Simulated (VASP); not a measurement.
# RbFe2As2 (I4/mmm) in VASP: single point with PBEsol

Aim: the single point of RbFe2As2 with PBEsol.

Program: VASP 6.6.1. These are calculated values, not measurements. Logs are shortened: lines on timing, memory, paths and dates and some standing lists are left out, and cuts for length are marked.

**1. The cell of the first run**

The structure is tetragonal, space group I4/mmm (No. 139). The conventional cell has a = 3.711 Å, b = 3.711 Å, c = 14.345 Å, α = 90.00°, β = 90.00°, γ = 90.00°. Within 4.5 Å of Rb (site symmetry 4/mmm) lie 8 As at 3.45 Å and 4 Rb at 3.71 Å and 8 Fe at 4.04 Å. Within 3.0 Å of Fe (site symmetry -4m2) lie 4 As at 2.30 Å and 4 Fe at 2.62 Å. As (site symmetry 4mm) has 4 Fe at 2.30 Å within 3.0 Å.

**2. Single point, PBEsol**

Contents of INCAR:

```
SYSTEM = RbFe2As2
PREC = Accurate
ENCUT = 520
EDIFF = 1E-6
ISMEAR = 0
SIGMA = 0.1
LREAL = .FALSE.
LASPH = .TRUE.
NELM = 100
ALGO = Fast
ISIF = 2
LWAVE = .FALSE.
LCHARG = .TRUE.
GGA = PS
LELF = .TRUE.
LVHAR = .TRUE.
NBANDS = 26
```

Contents of KPOINTS:

```
regular mesh
0
G
  14 14 14
  0 0 0
```

Contents of POSCAR:

```
RbFe2As2
1.0
   -1.8555158573      1.8555158573      7.1727249163
    1.8555158573     -1.8555158573      7.1727249163
    1.8555158573      1.8555158573     -7.1727249163
Rb Fe As
1 2 2
Direct
    0.0000000000      0.0000000000      0.0000000000
    0.7500000000      0.2500000000      0.5000000000
    0.2500000000      0.7500000000      0.5000000000
    0.3443011755      0.3443011755      0.0000000000
    0.6556988245      0.6556988245      0.0000000000
```

Potentials or basis: VASP PAW PBE potentials, release 64 (Rb_sv, Fe, As).

Command:

```
$ cat potpaw_PBE.64/Rb_sv/POTCAR potpaw_PBE.64/Fe/POTCAR potpaw_PBE.64/As/POTCAR > POTCAR
$ mpirun -np 1 vasp_std > vasp.out
```

OUTCAR:

```text
SYSTEM = RbFe2As2
   PREC = Accurate
   ENCUT = 520
   EDIFF = 1E-6
   ISMEAR = 0
   LREAL = .FALSE.
   LASPH = .TRUE.
   NELM = 100
   ISIF = 2
   GGA = PS

 ion  position               nearest neighbor table
   1  0.000  0.000  0.000-   5 3.45   5 3.45   4 3.45   5 3.45   4 3.45   4 3.45   5 3.45   4 3.45
                             2 4.04   3 4.04   2 4.04   3 4.04   2 4.04   2 4.04   3 4.04   3 4.04
   2  0.750  0.250  0.500-   4 2.30   5 2.30   4 2.30   5 2.30   3 2.62   3 2.62   3 2.62   3 2.62
                             1 4.04   1 4.04   1 4.04   1 4.04
   3  0.250  0.750  0.500-   4 2.30   5 2.30   4 2.30   5 2.30   2 2.62   2 2.62   2 2.62   2 2.62
                             1 4.04   1 4.04   1 4.04   1 4.04
   4  0.344  0.344  0.000-   2 2.30   3 2.30   3 2.30   2 2.30   1 3.45   1 3.45   1 3.45   1 3.45

   5  0.656  0.656  0.000-   3 2.30   2 2.30   2 2.30   3 2.30   1 3.45   1 3.45   1 3.45   1 3.45

  LATTYP: Found a body centered tetragonal cell.
 ALAT       =     3.7110317146
 C/A-ratio  =     3.8656230762

  Lattice vectors:

 A1 = (  -1.8555158573,   1.8555158573,   7.1727249163)
 A2 = (   1.8555158573,  -1.8555158573,   7.1727249163)
 A3 = (   1.8555158573,   1.8555158573,  -7.1727249163)

Analysis of symmetry for initial positions (statically):
=====================================================================
 Subroutine PRICEL returns:
 Original cell was already a primitive cell.

 Routine SETGRP: Setting up the symmetry group for a
 body centered tetragonal supercell.

 Subroutine GETGRP returns: Found 16 space group operations
 (whereof 16 operations were pure point group operations)
 out of a pool of 16 trial point group operations.

The static configuration has the point symmetry D_4h.

Analysis of symmetry for dynamics (positions and initial velocities):
=====================================================================
 Subroutine PRICEL returns:
 Original cell was already a primitive cell.

 Routine SETGRP: Setting up the symmetry group for a
 body centered tetragonal supercell.

 Subroutine GETGRP returns: Found 16 space group operations
 (whereof 16 operations were pure point group operations)
 out of a pool of 16 trial point group operations.

The dynamic configuration has the point symmetry D_4h.

 Subroutine INISYM returns: Found 16 space group operations
 (whereof 16 operations are pure point group operations),
 and found     1 'primitive' translations

----------------------------------------------------------------------------------------

                                     Primitive cell

  volume of cell :      98.7810

  direct lattice vectors                    reciprocal lattice vectors
    -1.855515857  1.855515857  7.172724916     0.000000000  0.269466843  0.069708515
     1.855515857 -1.855515857  7.172724916     0.269466843  0.000000000  0.069708515
     1.855515857  1.855515857 -7.172724916     0.269466843  0.269466843  0.000000000

  length of vectors
     7.637660697  7.637660697  7.637660697     0.278337307  0.278337307  0.381083664

  position of ions in fractional coordinates (direct lattice)
     0.000000000  0.000000000  0.000000000
     0.750000000  0.250000000  0.500000000
     0.250000000  0.750000000  0.500000000
     0.344301176  0.344301176  0.000000000
     0.655698824  0.655698824  0.000000000

  ion indices of the primitive-cell ions
   primitive index   ion index
                 1           1
                 2           2
                 3           3
                 4           4
                 5           5

----------------------------------------------------------------------------------------

 KPOINTS: regular mesh

Automatic generation of k-mesh.
 Grid dimensions read from file:
 generate k-points for:   14   14   14

 Generating k-lattice:

  Cartesian coordinates                     Fractional coordinates (reciprocal lattice)
     0.000000000  0.019247632  0.004979180     0.071428571  0.000000000  0.000000000
     0.019247632  0.000000000  0.004979180     0.000000000  0.071428571  0.000000000
     0.019247632  0.019247632  0.000000000     0.000000000  0.000000000  0.071428571

  Length of vectors
     0.019881236  0.019881236  0.027220262

  Shift w.r.t. Gamma in fractional coordinates (k-lattice)
     0.000000000  0.000000000  0.000000000

 Subroutine IBZKPT returns following result:
 ===========================================

 Found    244 irreducible k-points:

 Following reciprocal coordinates:
            Coordinates               Weight
  0.000000  0.000000  0.000000      1.000000
  0.071429  0.000000 -0.000000      8.000000
  0.142857  0.000000  0.000000      8.000000
  0.214286  0.000000 -0.000000      8.000000
  0.285714  0.000000 -0.000000      8.000000
  0.357143  0.000000 -0.000000      8.000000
[... 16 lines left out ...]
  0.214286  0.142857 -0.000000     16.000000
  0.285714  0.142857 -0.000000     16.000000
 [... further k-points ...]
   k-points           NKPTS =    244   k-points in BZ     NKDIM =    244   number of bands    NBANDS=     26
   number of dos      NEDOS =    301   number of ions     NIONS =      5
   total plane-waves  NPLWV = 216000
   dimension x,y,z NGX =    60 NGY =   60 NGZ =   60
   dimension x,y,z NGXF=   120 NGYF=  120 NGZF=  120
   ions per type =               1   2   2
   NGX,Y,Z   is equivalent  to a cutoff of  13.06, 13.06, 13.06 a.u.
   NGXF,Y,Z  is equivalent  to a cutoff of  26.12, 26.12, 26.12 a.u.
 SYSTEM =  RbFe2As2
   PREC   = accura    normal or accurate (medium, high low for compatibility)
   ISTART =      0    job   : 0-new  1-cont  2-samecut
   ICHARG =      2    charge: 1-file 2-atom 10-const
   ISPIN  =      1    spin polarized calculation?
   LNONCOLLINEAR =      F non collinear calculations
   LSORBIT =      F    spin-orbit coupling
   LASPH  =      T    aspherical Exc in radial PAW
   ENCUT  =  520.0 eV  38.22 Ry    6.18 a.u.  14.20 14.20 14.20*2*pi/ulx,y,z
   NELM   =    100;   NELMIN=  2; NELMDL= -5     # of ELM steps
   EDIFF  = 0.1E-05   stopping-criterion for ELM
   LREAL  =      F    real-space projection
   EDIFFG = 0.1E-04   stopping-criterion for IOM
   NSW    =      0    number of steps for IOM
   IBRION =     -1    ionic relax: 0-MD 1-quasi-New 2-CG
   NFREE  =      0    steps in history (QN), initial steepest desc. (CG)
   ISIF   =      2    stress and relaxation
   ISYM   =      2    0-nonsym 1-usesym 2-fastsym
   POTIM  = 0.5000    time-step for ionic-motion
   TEBEG  =    0.0;   TEEND  =   0.0 temperature during run
   PSTRESS=    0.0 pullay stress
   NELECT =      35.0000    total number of electrons
   NUPDOWN=      -1.0000    fix difference up-down
   EMIN   =  10.00;   EMAX   =-10.00  energy-range for DOS
   EFERMI =   0.00;   METHOD = LEGACY
   ISMEAR =     0;   SIGMA  =   0.10  broadening in eV -4-tet -1-fermi 0-gaus
   EFERMI_NEDOS =   21; number of points for ismear=-14 and -15
   IALGO  =     68    algorithm
   IMIX   =      4    mixing-type and parameters
     AMIX     =   0.40;   BMIX     =  1.00
     AMIX_MAG =   1.60;   BMIX_MAG =  1.00
  volume/ion in A,a.u.               =      19.76       133.32
  Fermi-wavevector in a.u.,A,eV,Ry     =   1.158439  2.189131 18.258745  1.341980
  Thomas-Fermi vector in A             =   2.295041
   LORBIT       =      0    0 simple, 1 ext, 2 COOP (PROOUT), +10 PAW based schemes
   GGA     = PS    functional components
   LHFCALC =     F    Hartree Fock is set to
   AEXX    =    0.0000 exact exchange contribution
   IVDW    =     0    specifies the selected vdW correction
   LEPSILON=     F    determine dielectric tensor
   LRPA    =     F    only Hartree local field effects (RPA)
 non-spin polarized calculation
 RMM-DIIS sequential band-by-band and
 Gauss-broadening in eV      SIGMA  =   0.10
  energy-cutoff  :      520.00
  volume of cell :       98.78
 maximum number of plane-waves:      2679
 NGX is ok and might be reduce to    60
   NGX = 29   NGY = 29   NGZ = 29

 number of electron      34.9999996 magnetization

 Free energy of the ion-electron system (eV)
  ---------------------------------------------------
  ext. energy  EPLUGINS =         0.00000000
  ---------------------------------------------------
  free energy    TOTEN  =       -30.53997952 eV

  energy without entropy =      -30.51240954  energy(sigma->0) =      -30.52619453

 E-fermi :   3.7910     XC(G=0): -10.2633

 val. band max:        3.7806693436   @ k =   0.5000   0.5000   0.0714
 cond. band min:       3.7923798239   @ k =   0.5000   0.5000   0.0714
 fundamental gap:      0.0117104804
 Fermi energy:         3.7910232137

 k-point     1 :       0.0000    0.0000    0.0000
  band No.  band energies     occupation
      1     -23.4169      2.00000
      2      -8.3885      2.00000
      3      -8.1405      2.00000
      4      -7.2543      2.00000
      5      -7.2543      2.00000
      6      -6.3159      2.00000
[... 18 lines left out ...]
     25       8.4159      0.00000
     26       9.6438      0.00000

 k-point     2 :       0.0714    0.0000   -0.0000
  band No.  band energies     occupation
      1     -23.4136      2.00000
      2      -8.3791      2.00000
      3      -8.0993      2.00000
      4      -7.2859      2.00000
      5      -7.2498      2.00000
      6      -6.3323      2.00000
[... 18 lines left out ...]
     25       8.6121      0.00000
     26       9.7051      0.00000

 k-point     3 :       0.1429    0.0000    0.0000
  band No.  band energies     occupation
      1     -23.4041      2.00000
      2      -8.3431      2.00000
      3      -8.0034      2.00000
      4      -7.3550      2.00000
      5      -7.2374      2.00000
      6      -6.3806      2.00000
[... 18 lines left out ...]
     25       9.1667      0.00000
     26       9.7409      0.00000

 k-point     4 :       0.2143    0.0000   -0.0000
  band No.  band energies     occupation
      1     -23.3903      2.00000
      2      -8.2851      2.00000
      3      -7.9186      2.00000
      4      -7.3790      2.00000
      5      -7.2193      2.00000
      6      -6.4591      2.00000
[... 18 lines left out ...]
     25       9.6885      0.00000
     26       9.7940      0.00000

 k-point     5 :       0.2857    0.0000   -0.0000
  band No.  band energies     occupation
      1     -23.3749      2.00000
      2      -8.2557      2.00000
      3      -7.8642      2.00000
      4      -7.2857      2.00000
      5      -7.1990      2.00000
      6      -6.5642      2.00000
[... 18 lines left out ...]
     25       9.7358      0.00000
     26      10.1108      0.00000

 k-point     6 :       0.3571    0.0000   -0.0000
  band No.  band energies     occupation
      1     -23.3610      2.00000
      2      -8.3016      2.00000
      3      -7.7517      2.00000
      4      -7.1806      2.00000
      5      -7.1461      2.00000
      6      -6.6800      2.00000
[... 427 lines left out ...]
 k-point    21 :      -0.0714    0.0714    0.0000
  band No.  band energies     occupation
      1     -23.4102      2.00000
      2      -8.3400      2.00000
      3      -8.0951      2.00000
      4      -7.2916      2.00000
      5      -7.2714      2.00000
      6      -6.3388      2.00000
[... 18 lines left out ...]
     25       8.7690      0.00000
     26       9.8528      0.00000

 k-point    22 :       0.1429    0.1429    0.0000
  band No.  band energies     occupation
      1     -23.3913      2.00000
      2      -8.3051      2.00000
      3      -7.8646      2.00000
      4      -7.3943      2.00000
      5      -7.2663      2.00000
      6      -6.4398      2.00000
[... 18 lines left out ...]
     25       9.5266      0.00000
     26      10.5723      0.00000

 k-point    23 :       0.2143    0.1429   -0.0000
  band No.  band energies     occupation
      1     -23.3777      2.00000
      2      -8.2184      2.00000
      3      -7.8350      2.00000
      4      -7.4367      2.00000
      5      -7.2164      2.00000
      6      -6.4882      2.00000
[... 18 lines left out ...]
     25       9.7474      0.00000
     26      10.2785      0.00000

 k-point    24 :       0.2857    0.1429   -0.0000
  band No.  band energies     occupation
      1     -23.3625      2.00000
      2      -8.1539      2.00000
      3      -7.8392      2.00000
      4      -7.4097      2.00000
      5      -7.1378      2.00000
      6      -6.5460      2.00000
[... 18 lines left out ...]
     25       9.8385      0.00000
     26       9.9830      0.00000

 [... further k-points ...]

------------------------ aborting loop because EDIFF is reached ----------------------------------------

  FORCE on cell =-STRESS in cart. coord.  units (eV):
  Direction    XX          YY          ZZ          XY          YZ          ZX
  --------------------------------------------------------------------------------------
  -------------------------------------------------------------------------------------
  Total        0.2622731      0.2622731      0.1792934      0.0000000      0.0000000      0.0000000
  in kB        4.2539343      4.2539343      2.9080465      0.0000000      0.0000000      0.0000000
  external PRESSURE =       3.8053050 kB  Pullay stress =       0.0000000 kB

 VOLUME and BASIS-vectors are now :
 -----------------------------------------------------------------------------
  energy-cutoff  :      520.00
  volume of cell :       98.78
      direct lattice vectors                 reciprocal lattice vectors
    -1.855515857  1.855515857  7.172724916     0.000000000  0.269466843  0.069708515
     1.855515857 -1.855515857  7.172724916     0.269466843  0.000000000  0.069708515
     1.855515857  1.855515857 -7.172724916     0.269466843  0.269466843  0.000000000

 POSITION                                       TOTAL-FORCE (eV/Angst)
 -----------------------------------------------------------------------------------
      0.00000      0.00000      0.00000        -0.000000     -0.000000      0.000000
      0.00000      1.85552      3.58636        -0.000000     -0.000000      0.000000
      1.85552      0.00000      3.58636        -0.000000     -0.000000      0.000000
      0.00000      0.00000      4.93916         0.000000      0.000000      0.039952
      0.00000      0.00000      9.40629        -0.000000     -0.000000     -0.039952
 -----------------------------------------------------------------------------------
    total drift:                               -0.000000     -0.000000      0.000000

  FREE ENERGIE OF THE ION-ELECTRON SYSTEM (eV)
  ---------------------------------------------------
  free  energy   TOTEN  =       -30.5399795204 eV

  energy  without entropy=      -30.5124095400  energy(sigma->0) =      -30.52619453
```

Run time: 23 min. Hardware: 1 thread of Intel Xeon 6975P-C (Granite Rapids), shared host; peak memory 0.96 GiB.

What came out:

```
Free energy            : -30.5400 eV
Pressure               : 0.4 GPa
Largest force          : 0.040 eV/Å
Band gap on the k mesh : zero (an odd number of electrons rules out a gap without spin polarisation)
```

Forces on the atoms (eV/Å):
```
Rb   0.000  0.000  0.000
Fe   0.000  0.000  0.000
Fe   0.000  0.000  0.000
As   0.000  0.000  0.040
As   0.000  0.000 -0.040
```

Levels at points of the mesh, in eV from the Fermi level:
```tsv
k point	band 14	band 15	band 16	band 17	band 18	band 19	band 20	band 21	band 22	band 23
(0.00, 0.00, 0.00)	-0.59	-0.40	0.31	0.62	0.62	1.08	2.06	3.39	3.61	3.62
(0.50, 0.00, 0.00)	-1.07	-0.78	-0.77	-0.52	-0.51	1.47	1.69	2.66	2.94	3.81
(0.50, 0.50, 0.00)	-1.54	-1.52	-1.50	-0.36	-0.21	0.00	0.00	1.41	1.53	4.05
(0.50, 0.50, 0.50)	-0.43	-0.02	0.20	0.31	0.68	0.68	1.08	3.37	3.37	3.65
```

Caveat: the PAW data sets were made with another functional, which shifts forces and pressure a little; the run has no spin polarisation.
